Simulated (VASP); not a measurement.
# LaB6: the relaxed cell at several levels, part 3 of 3

Which functional gives the lattice of LaB6 as experiment finds it, and is a dearer one worth its cost? The start is a cell from a database of measured crystal structures.

VASP 6.6.1, plane waves and PAW; the level of theory is named at each step.

Still holding for the runs below: This run has no spin polarisation. Its electron count is odd, so without a moment it is a metal by construction.

So far. Step 3 (Relaxation with LDA): It ends at 9.876 Å³/atom, -3.8 % from the start, with 0.00 GPa left. The conventional cell has a = 4.104 Å. Step 4 (Relaxation with r2SCAN): It ends at 10.24 Å³/atom, -0.2 % from the start, with -0.11 GPa left. The conventional cell has a = 4.154 Å.

### Step 5. Relaxation with PBE + D3(BJ)

This step: PBE with D3(BJ); plane waves and PAW (La, B) (VASP 6.6.1).

A dispersion term adds the long-range attraction that semilocal functionals lack. D3 with Becke-Johnson damping keeps a finite attraction at short range.

File INCAR:

```
SYSTEM = LaB6
PREC = Accurate
ENCUT = 520
EDIFF = 1E-06
NELM = 100
ISMEAR = -1
SIGMA = 0.05
LREAL = .FALSE.
ALGO = Normal
GGA = PE
IVDW = 12
NBANDS = 21
LASPH = .TRUE.
LORBIT = 11
LWAVE = .FALSE.
LCHARG = .FALSE.
KPAR = 2
IBRION = 2
NSW = 60
ISIF = 3
EDIFFG = -0.01
```

File POSCAR:

```
LaB6
1.0
    4.1570600000      0.0000000000      0.0000000000
    0.0000000000      4.1570600000      0.0000000000
    0.0000000000      0.0000000000      4.1570600000
La B
1 6
Direct
    0.0000000000      0.0000000000      0.0000000000
    0.1985300000      0.5000000000      0.5000000000
    0.5000000000      0.1985300000      0.5000000000
    0.8014700000      0.5000000000      0.5000000000
    0.5000000000      0.8014700000      0.5000000000
    0.5000000000      0.5000000000      0.1985300000
    0.5000000000      0.5000000000      0.8014700000
```

File KPOINTS:

```
Automatic mesh
0
Gamma
7 7 7
0 0 0
```

PAW data sets: La and B (PBE family, release 64).

The run is started by

```
> mpirun -np 2 vasp_std
```

Log:

```text
[... set-up lines as in an earlier step ...]
 entering main loop
       N       E                     dE             d eps       ncg     rms          rms(c)
[... 15 cycles as in an earlier step ...]
   1 F= -.50833204E+02 E0= -.50825639E+02  d E =-.508332E+02
[...]
2 F= -.50819273E+02 E0= -.50811061E+02  d E =0.139314E-01
[...]
3 F= -.50858560E+02 E0= -.50850682E+02  d E =-.253558E-01
[...]
4 F= -.50858516E+02 E0= -.50851052E+02  d E =0.438428E-04
[...]
5 F= -.50861356E+02 E0= -.50853681E+02  d E =-.279604E-02
[...]
reached required accuracy - stopping structural energy minimisation
```

The job ended after 52 s (2 MPI ranks of Intel Xeon 6975P-C (Granite Rapids), shared host; peak memory 0.39 GiB; 96 s of CPU time).

From OUTCAR (step 5):

```text
 Edisp (eV)   -1.85784

 Edisp (eV)   -1.84754

  Total      -0.01626    -0.01626    -0.01626     0.00000    -0.00000    -0.00000
  in kB      -0.37162    -0.37162    -0.37162     0.00000    -0.00000    -0.00000
  external pressure =       -0.37 kB  Pullay stress =        0.00 kB

 POSITION                                       TOTAL-FORCE (eV/Angst)
 -----------------------------------------------------------------------------------
     -0.00000     -0.00000      4.12339        -0.000000     -0.000000      0.000000
      0.82207      2.06170      2.06170         0.004946     -0.000000     -0.000000
      2.06170      0.82207      2.06170        -0.000000      0.004946      0.000000
      3.30132      2.06170      2.06170        -0.004946      0.000000      0.000000
      2.06170      3.30132      2.06170         0.000000     -0.004946     -0.000000
      2.06170      2.06170      0.82207        -0.000000     -0.000000      0.004946
      2.06170      2.06170      3.30132         0.000000      0.000000     -0.004946
 -----------------------------------------------------------------------------------
    total drift:                               -0.000000     -0.000000     -0.000000

  FREE ENERGIE OF THE ION-ELECTRON SYSTEM (eV)
  ---------------------------------------------------
  free  energy   TOTEN  =       -50.8613558412 eV

  energy  without entropy=      -50.8460064771  energy(sigma->0) =      -50.85368116

[... 2 parts as in an earlier step ...]

[... 2 further parts left out ...]
[key lines of the parts left out:]
E-fermi :   8.8068
```

Dispersion corrections of this kind ignore metallic screening and tend to overbind metals.

The steps of the relaxation:

```
step  energy less that of the first step (eV)  largest force (eV/Å)  pressure (GPa)  volume (Å³)
   1                                   0.0000                0.3084           -4.47        71.84
   2                                   0.0139                0.8357            3.93        68.90
   3                                  -0.0254                0.1772           -0.91        70.50
   4                                  -0.0253                0.1950            0.86        69.71
   5                                  -0.0282                0.0049           -0.04        70.11
```

```
conventional cell, symmetrised  before  after  change
                         a (Å)   4.157  4.123  -0.8 %
                         b (Å)   4.157  4.123  -0.8 %
                         c (Å)   4.157  4.123  -0.8 %
              volume (Å³/atom)   10.26  10.02  -2.4 %
```

Final coordinates:

```
La B
1.0
     4.12339    0.00000    0.00000
     0.00000    4.12339    0.00000
     0.00000    0.00000    4.12339
La B
1 6
Direct
  0.00000 0.00000 0.00000
  0.19937 0.50000 0.50000
  0.50000 0.19937 0.50000
  0.80063 0.50000 0.50000
  0.50000 0.80063 0.50000
  0.50000 0.50000 0.19937
  0.50000 0.50000 0.80063
```

It ends at 10.02 Å³/atom, -2.4 % from the start, with -0.04 GPa left. The conventional cell has a = 4.123 Å. Against plain PBE, the dispersion term moves a by -0.8 %.

### Step 6. The cells as a table

This step: relaxed cells at several levels; plane waves and PAW (VASP 6.6.1).

Derived from the runs above.

Lengths are those of the conventional cell; cost is the wall time of each run, as given at its step, times its ranks, without the set-up around it. Results by level, by row:

```
       level  volume (Å³/atom)  change from the start (%)  a (Å)  cost (core minutes)
         PBE             10.25                       -0.2  4.155                0.933
         LDA              9.88                       -3.8  4.104                 1.67
      r2SCAN             10.24                       -0.2  4.154                 2.93
PBE + D3(BJ)             10.02                       -2.4  4.123                 1.73
```

### Step 7. Outcome

```yaml
volume_pbe: 10.25 Å³/atom
volume_lda: 9.876 Å³/atom
volume_r2scan: 10.24 Å³/atom
volume_pbe_d3_bj: 10.02 Å³/atom
```

What this shows: For LaB6 the levels give volumes between 9.876 Å³/atom (LDA) and 10.25 Å³/atom (PBE), a spread of 3.8 %, while the cost of the finished runs spans a factor of 3.1. Within 1 % of experiment on every length: PBE, r2SCAN and PBE + D3(BJ). The nearest, PBE, is among the cheap ones. Thermal and zero-point expansion, often some tenths of a per cent in length, bear on this order: with the measured lengths lowered by an assumed 0.4 % the nearest becomes r2SCAN. The costs hold the number of ionic steps as well as the price of the functional. Adding D3(BJ) to PBE changes the volume by -2.3 % (a by -0.8 %). Pairwise corrections of the D and TS kind ignore the screening in a metal, so they may overbind here. Within 0.02 Å all end in space group Pm-3m; the runs can't lower the symmetry of the start. Each is a single relaxation on the plane waves of the start cell, so larger changes of volume carry a basis-set error that was not tested here.

Comparison with the measured values:

| quantity | measured | PBE | LDA | r2SCAN | PBE + D3(BJ) |
| --- | --- | --- | --- | --- | --- |
| lattice constant a (Å) | 4.157 | 4.155 (-0.1 %) | 4.104 (-1.3 %) | 4.154 (-0.1 %) | 4.123 (-0.8 %) |

Measured values from arxiv:2008.00057 (2020).

**Verdict.** For the lattice constant a, of the levels listed nearest comes PBE (-0.1 %, good agreement) and farthest LDA (-1.3 %, fair agreement). The grades are ours: good and fair within 0.7 and 1.5 % for the lattice constant a. Zero-point motion and thermal expansion (measured at up to 300 K) are not in the computed lattice constants.

[Lines on the potential files, build, host, timing and source positions are cut from VASP's logs without a mark.]

[Logs are printed without paths, hosts, clocks, repeated set-up lines and the standing remarks that a program may print on its own settings, such as how far it seeks lower states.]

[Hosts, paths, dates, database ids (printed as entryN), source tags and the programs' standing remarks are cut or masked in the printed files.]

[A measured line is paired with the nearest computed mode of its activity, which favours agreement.]

[In band tables of VASP the shares of atoms and orbitals are scaled to a sum of 1 inside the atoms' spheres.]
